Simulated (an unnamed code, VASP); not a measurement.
# C (Graphite): VASP beside the unnamed code, part 2 of 2

Aim: how closely do two programs agree when they are given the same cell, functional and k mesh? The cell is taken from a series of runs on this material, whose earlier steps may have relaxed, scaled, displaced or heated it; both programs get it as it stands.

VASP 6.6.1 and the unnamed code.

So far: Starting point; the unnamed code: zone-centre phonons, LDA; VASP: zone-centre phonons, LDA.

### Step 3. VASP: zone-centre phonons, LDA (continued)

Level of this step: LDA; plane waves and PAW (C) (VASP).

Numbers of over 12 decimals in the logs are rounded to 6 here.

OUTCAR, selected parts (step 3):

```text
ion  position               nearest neighbor table
   1  0.000  0.000  0.750-   3 1.43   3 1.43   3 1.43
   2  0.000  0.000  0.250-   4 1.43   4 1.43   4 1.43
   3  0.333  0.667  0.750-   1 1.43   1 1.43   1 1.43
   4  0.667  0.333  0.250-   2 1.43   2 1.43   2 1.43

  LATTYP: Found a hexagonal cell.
 ALAT       =     2.4704394671
 C/A-ratio  =     2.6636644310

 Subroutine GETGRP returns: Found 24 space group operations
 (whereof 12 operations were pure point group operations)

The static configuration has the point symmetry D_3d.
 The point group associated with its full space group is D_6h.

 Found     57 irreducible k-points:

   k-points           NKPTS =     57   k-points in BZ     NKDIM =     57   number of bands    NBANDS=     14

   dimension x,y,z NGX =    20 NGY =   20 NGZ =   54
   dimension x,y,z NGXF=    40 NGYF=   40 NGZF=  108

   ENCUT  =  600.0 eV  44.10 Ry    6.64 a.u.   4.93  4.93 13.14*2*pi/ulx,y,z

   NELECT =      16.0000    total number of electrons

 k-points in reciprocal lattice and weights: Automatic mesh
   0.00000000  0.00000000  0.00000000       0.002
   0.08333333  0.00000000  0.00000000       0.010
   0.16666667 -0.00000000  0.00000000       0.010
   0.25000000 -0.00000000  0.00000000       0.010
   0.33333333 -0.00000000  0.00000000       0.010
   0.41666667  0.00000000  0.00000000       0.010
   0.50000000 -0.00000000  0.00000000       0.005
   0.08333333  0.08333333  0.00000000       0.010
   0.16666667  0.08333333  0.00000000       0.021
[...]
0.33333333  0.25000000  0.50000000       0.021
   0.33333333  0.33333333  0.50000000       0.003

 average (electrostatic) potential at core
       1 -54.8880       2 -54.8880       3 -54.8500       4 -54.8500

  Total       -2.8280657     -2.8280657     -0.0104252      0.0000000      0.0000000      0.0000000
  in kB     -130.2768614   -130.2768614     -0.4802427      0.0000000      0.0000000      0.0000000
  external PRESSURE =     -87.0113218 kB  Pullay stress =       0.0000000 kB

  energy-cutoff  :      600.00
  volume of cell :       34.78
      direct lattice vectors                 reciprocal lattice vectors
     2.470439467  0.000000000  0.000000000     0.404786279  0.233703467  0.000000000
    -1.235219734  2.139463337  0.000000000     0.000000000  0.467406935  0.000000000
     0.000000000  0.000000000  6.580421737     0.000000000  0.000000000  0.151965944

 POSITION                                       TOTAL-FORCE (eV/Angst)
 -----------------------------------------------------------------------------------
      0.00000      0.00000      4.93532        -0.000000      0.000000     -0.000000
      0.00000      0.00000      1.64511         0.000000     -0.000000      0.000000
     -0.00000      1.42631      4.93532         0.000000     -0.000000      0.000000
      1.23522      0.71315      1.64511        -0.000000      0.000000      0.000000
 -----------------------------------------------------------------------------------
    total drift:                                0.000000     -0.000000     -0.000000

 Eigenvectors and eigenvalues of the dynamical matrix
 ----------------------------------------------------

   1 f  =   45.363268 THz   285.025817 2PiTHz 1513.155734 cm-1   187.607316 meV
             X         Y         Z           dx          dy          dz
      0.000000  0.000000  4.935316    -0.414807    0.279329    0.000000
      0.000000  0.000000  1.645105    -0.414807    0.279329   -0.000000
     -0.000000  1.426309  4.935316     0.414658   -0.279229    0.000000
      1.235220  0.713154  1.645105     0.414658   -0.279229   -0.000000

   2 f  =   45.363268 THz   285.025817 2PiTHz 1513.155734 cm-1   187.607316 meV
             X         Y         Z           dx          dy          dz
      0.000000  0.000000  4.935316    -0.279329   -0.414807   -0.000000
      0.000000  0.000000  1.645105    -0.279329   -0.414807    0.000000
     -0.000000  1.426309  4.935316     0.279229    0.414658   -0.000000
      1.235220  0.713154  1.645105     0.279229    0.414658   -0.000000

   3 f  =   45.272399 THz   284.454872 2PiTHz 1510.124682 cm-1   187.231514 meV
             X         Y         Z           dx          dy          dz
      0.000000  0.000000  4.935316    -0.414881    0.279382    0.000000
      0.000000  0.000000  1.645105     0.414881   -0.279382    0.000000
     -0.000000  1.426309  4.935316     0.414581   -0.279180    0.000000
      1.235220  0.713154  1.645105    -0.414581    0.279180    0.000000

   4 f  =   45.272399 THz   284.454872 2PiTHz 1510.124682 cm-1   187.231514 meV
             X         Y         Z           dx          dy          dz
      0.000000  0.000000  4.935316    -0.279382   -0.414881   -0.000000
      0.000000  0.000000  1.645105     0.279382    0.414881   -0.000000
     -0.000000  1.426309  4.935316     0.279180    0.414581    0.000000
      1.235220  0.713154  1.645105    -0.279180   -0.414581   -0.000000

   5 f  =   26.695876 THz   167.735136 2PiTHz  890.478575 cm-1   110.405223 meV
             X         Y         Z           dx          dy          dz
      0.000000  0.000000  4.935316    -0.000000   -0.000000   -0.500026
      0.000000  0.000000  1.645105     0.000000    0.000000   -0.500026
     -0.000000  1.426309  4.935316     0.000000    0.000000    0.499974
      1.235220  0.713154  1.645105     0.000000    0.000000    0.499974

   6 f  =   26.423100 THz   166.021235 2PiTHz  881.379749 cm-1   109.277112 meV
             X         Y         Z           dx          dy          dz
      0.000000  0.000000  4.935316    -0.000000    0.000000   -0.494907
      0.000000  0.000000  1.645105     0.000000   -0.000000    0.494907
     -0.000000  1.426309  4.935316     0.000000   -0.000000    0.505041
      1.235220  0.713154  1.645105     0.000000   -0.000000   -0.505041

   7 f  =    3.271147 THz    20.553222 2PiTHz  109.113715 cm-1    13.528370 meV
             X         Y         Z           dx          dy          dz
      0.000000  0.000000  4.935316    -0.000000    0.000000   -0.505041
      0.000000  0.000000  1.645105     0.000000   -0.000000    0.505041
     -0.000000  1.426309  4.935316    -0.000000    0.000000   -0.494907
      1.235220  0.713154  1.645105     0.000000   -0.000000    0.494907

   8 f  =    0.910882 THz     5.723242 2PiTHz   30.383761 cm-1     3.767105 meV
             X         Y         Z           dx          dy          dz
      0.000000  0.000000  4.935316    -0.410211    0.285563   -0.000000
      0.000000  0.000000  1.645105     0.410211   -0.285563   -0.000000
     -0.000000  1.426309  4.935316    -0.410508    0.285769   -0.000000
      1.235220  0.713154  1.645105     0.410508   -0.285769   -0.000000

   9 f  =    0.910882 THz     5.723242 2PiTHz   30.383761 cm-1     3.767105 meV
             X         Y         Z           dx          dy          dz
      0.000000  0.000000  4.935316     0.285563    0.410211    0.000000
      0.000000  0.000000  1.645105    -0.285563   -0.410211    0.000000
     -0.000000  1.426309  4.935316     0.285769    0.410508    0.000000
      1.235220  0.713154  1.645105    -0.285769   -0.410508    0.000000

  10 f/i=    0.001396 THz     0.008772 2PiTHz    0.046567 cm-1     0.005774 meV
             X         Y         Z           dx          dy          dz
      0.000000  0.000000  4.935316    -0.000000   -0.000000    0.499974
      0.000000  0.000000  1.645105    -0.000000   -0.000000    0.499974
     -0.000000  1.426309  4.935316    -0.000000   -0.000000    0.500026
      1.235220  0.713154  1.645105    -0.000000   -0.000000    0.500026

  11 f/i=    0.008129 THz     0.051075 2PiTHz    0.271147 cm-1     0.033618 meV
             X         Y         Z           dx          dy          dz
      0.000000  0.000000  4.935316    -0.163712    0.472344    0.000000
      0.000000  0.000000  1.645105    -0.163712    0.472344    0.000000
     -0.000000  1.426309  4.935316    -0.163770    0.472513    0.000000
      1.235220  0.713154  1.645105    -0.163770    0.472513    0.000000

  12 f/i=    0.008129 THz     0.051075 2PiTHz    0.271147 cm-1     0.033618 meV
             X         Y         Z           dx          dy          dz
      0.000000  0.000000  4.935316     0.472344    0.163712    0.000000
      0.000000  0.000000  1.645105     0.472344    0.163712    0.000000
     -0.000000  1.426309  4.935316     0.472513    0.163770    0.000000
      1.235220  0.713154  1.645105     0.472513    0.163770    0.000000

 ELASTIC MODULI CONTR FROM IONIC RELAXATION (kBar)
 Direction    XX          YY          ZZ          XY          YZ          ZX
 --------------------------------------------------------------------------------
 XX        -177.6296    177.6296      0.0000      0.0000      0.0000     -0.0000
 YY         177.6296   -177.6296     -0.0000      0.0000      0.0000      0.0000
 ZZ           0.0000     -0.0000     -0.0000     -0.0000      0.0000      0.0000
 XY           0.0000      0.0000     -0.0000   -177.6296      0.0000      0.0000
 YZ           0.0000      0.0000      0.0000      0.0000      0.0000      0.0000
 ZX          -0.0000      0.0000      0.0000      0.0000      0.0000     -0.0000
 --------------------------------------------------------------------------------
```

### Step 4. Side by side

Known differences besides the potentials themselves: the cutoff is 260 eV in the unnamed code and 600 eV in VASP; VASP's log shows a relativistic correction to its local exchange, the unnamed code's none; the unnamed code's log warns that its cutoff lies below the recommended one. Total energies have different zeros and are not compared.

The two programs side by side:

```
                  quantity  unnamed   VASP  difference
optical mode 1 to 2 (cm⁻¹)    42.5    30.4       +12.1
     optical mode 3 (cm⁻¹)   118.3   109.1     +8.42 %
     optical mode 4 (cm⁻¹)   850.1   881.4     -3.55 %
     optical mode 5 (cm⁻¹)   860.7   890.5     -3.34 %
optical mode 6 to 7 (cm⁻¹)  1520.5  1510.1     +0.69 %
optical mode 8 to 9 (cm⁻¹)  1523.5  1513.2     +0.69 %
```

Modes are paired by rising frequency, not by their patterns, so a pair may set unlike modes beside each other; they are those without the splitting of longitudinal modes.

### Step 5. Outcome

```yaml
r_m_s_difference_of_the_optical_zone_centre_modes_each_program_s_sorted_by_frequency_zone_centre_phonons_lda: 17 cm⁻¹
difference_in_optical_mode_3_zone_centre_phonons_lda: +8.4 %
```

The r.m.s. difference of the optical zone-centre modes, each program's sorted by frequency is 17 cm⁻¹ (zone-centre phonons, LDA). Among the rows given in per cent, the largest difference of the zone-centre phonons, LDA pair is in optical mode 3, +8.4 %. What causes the difference of the zone-centre phonons, LDA pair stays open here; the unnamed code's own log doubts the convergence of this run. Such differences can come from data sets, numerical settings and the points named under the comparisons, not from the functional's error against experiment.

Wall times of the underlying runs (DFPT phonons, LDA, C, 4 atoms, k-mesh 12×12×4), on shared hosts:

| program | cutoff | hardware | wall time |
| --- | --- | --- | --- |
| VASP | 600 eV | 2 MPI ranks of AMD EPYC 9R45 (Zen 5) | not given |
| unnamed code | 260 eV | 8 threads of Arm Neoverse V2 | 1.8 s |

[Lines on the potential files, build, host, timing and source positions are cut from VASP's logs without a mark.]

[Logs are printed without paths, hosts, clocks, repeated set-up lines and the standing remarks that a program may print on its own settings, such as how far it seeks lower states.]

[Hosts, paths, dates, database ids (printed as entryN), source tags and the programs' standing remarks are cut or masked in the printed files.]

[VASP runs that did not converge can be left out without a line of their own.]
